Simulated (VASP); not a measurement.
Crystal: ReB2.

```
CELL_PARAMETERS angstrom
2.90987 0.00000 0.00000
-1.45493 2.52002 0.00000
0.00000 0.00000 7.49676
ATOMIC_POSITIONS crystal
Re 0.33333 0.66667 0.25000
Re 0.66667 0.33333 0.75000
B 0.33333 0.66667 0.54762
B 0.66667 0.33333 0.04762
B 0.33333 0.66667 0.95238
B 0.66667 0.33333 0.45238
```

```yaml
Program: VASP 6.6.1
Task: relaxation of cell and atoms
Functional: PBEsol
Potentials_or_basis: VASP PAW PBE potentials, release 64 (Re, B)
Cutoff: 600 eV
k_mesh: 15 × 15 × 6
Occupations: gaussian, width 0.1 eV
Spin: no spin polarisation
```

At the start: pressure -5.1 GPa; volume 9.16 Å³/atom.

Q: Where does the relaxation end?

A: Over 11 steps the energy falls by 2.2 meV/atom and the volume is 9.03 Å³/atom (-1.5 %); space group P6_3/mmc (No. 194, to 0.1 Å) before and after.

Step by step:
```tsv
step	energy change (eV)	largest force (eV/Å)	pressure (GPa)	volume (Å³)
1	0.0000	0.0800	-5.07	54.97
2	0.0366	0.0264	10.88	52.70
3	-0.0129	0.0486	0.02	54.19
4	-0.0129	0.0483	0.12	54.18
5	-0.0129	0.0288	0.05	54.13
6	-0.0134	0.0081	0.08	54.16
7	-0.0134	0.0091	0.09	54.16
8	-0.0134	0.0018	-0.09	54.19
9	-0.0134	0.0050	-0.06	54.18
10	-0.0134	0.0053	-0.04	54.17
11	-0.0134	0.0005	0.00	54.17
```

Final structure:
```cif
data_structure
_symmetry_space_group_name_H-M 'P 1'
_symmetry_Int_Tables_number 1
_cell_length_a 2.8935
_cell_length_b 2.8935
_cell_length_c 7.4706
_cell_angle_alpha 90.000
_cell_angle_beta 90.000
_cell_angle_gamma 120.000
_cell_volume 54.17
loop_
_atom_site_label
_atom_site_type_symbol
_atom_site_fract_x
_atom_site_fract_y
_atom_site_fract_z
_atom_site_occupancy
Re1 Re 0.33333 0.66667 0.25000 1
Re2 Re 0.66667 0.33333 0.75000 1
B1 B 0.33333 0.66667 0.54799 1
B2 B 0.66667 0.33333 0.04799 1
B3 B 0.33333 0.66667 0.95201 1
B4 B 0.66667 0.33333 0.45201 1
```

Caveat: the PAW data sets were made with another functional, which shifts forces and pressure a little.

The PBEsol cell relaxation behind this (6 atoms in its input) took 3.6 min (wall time) on one MPI rank of Intel Xeon 6975P-C (Granite Rapids). Launch command: `mpirun -np 1 vasp_std > vasp.out`. The host was shared with other jobs.
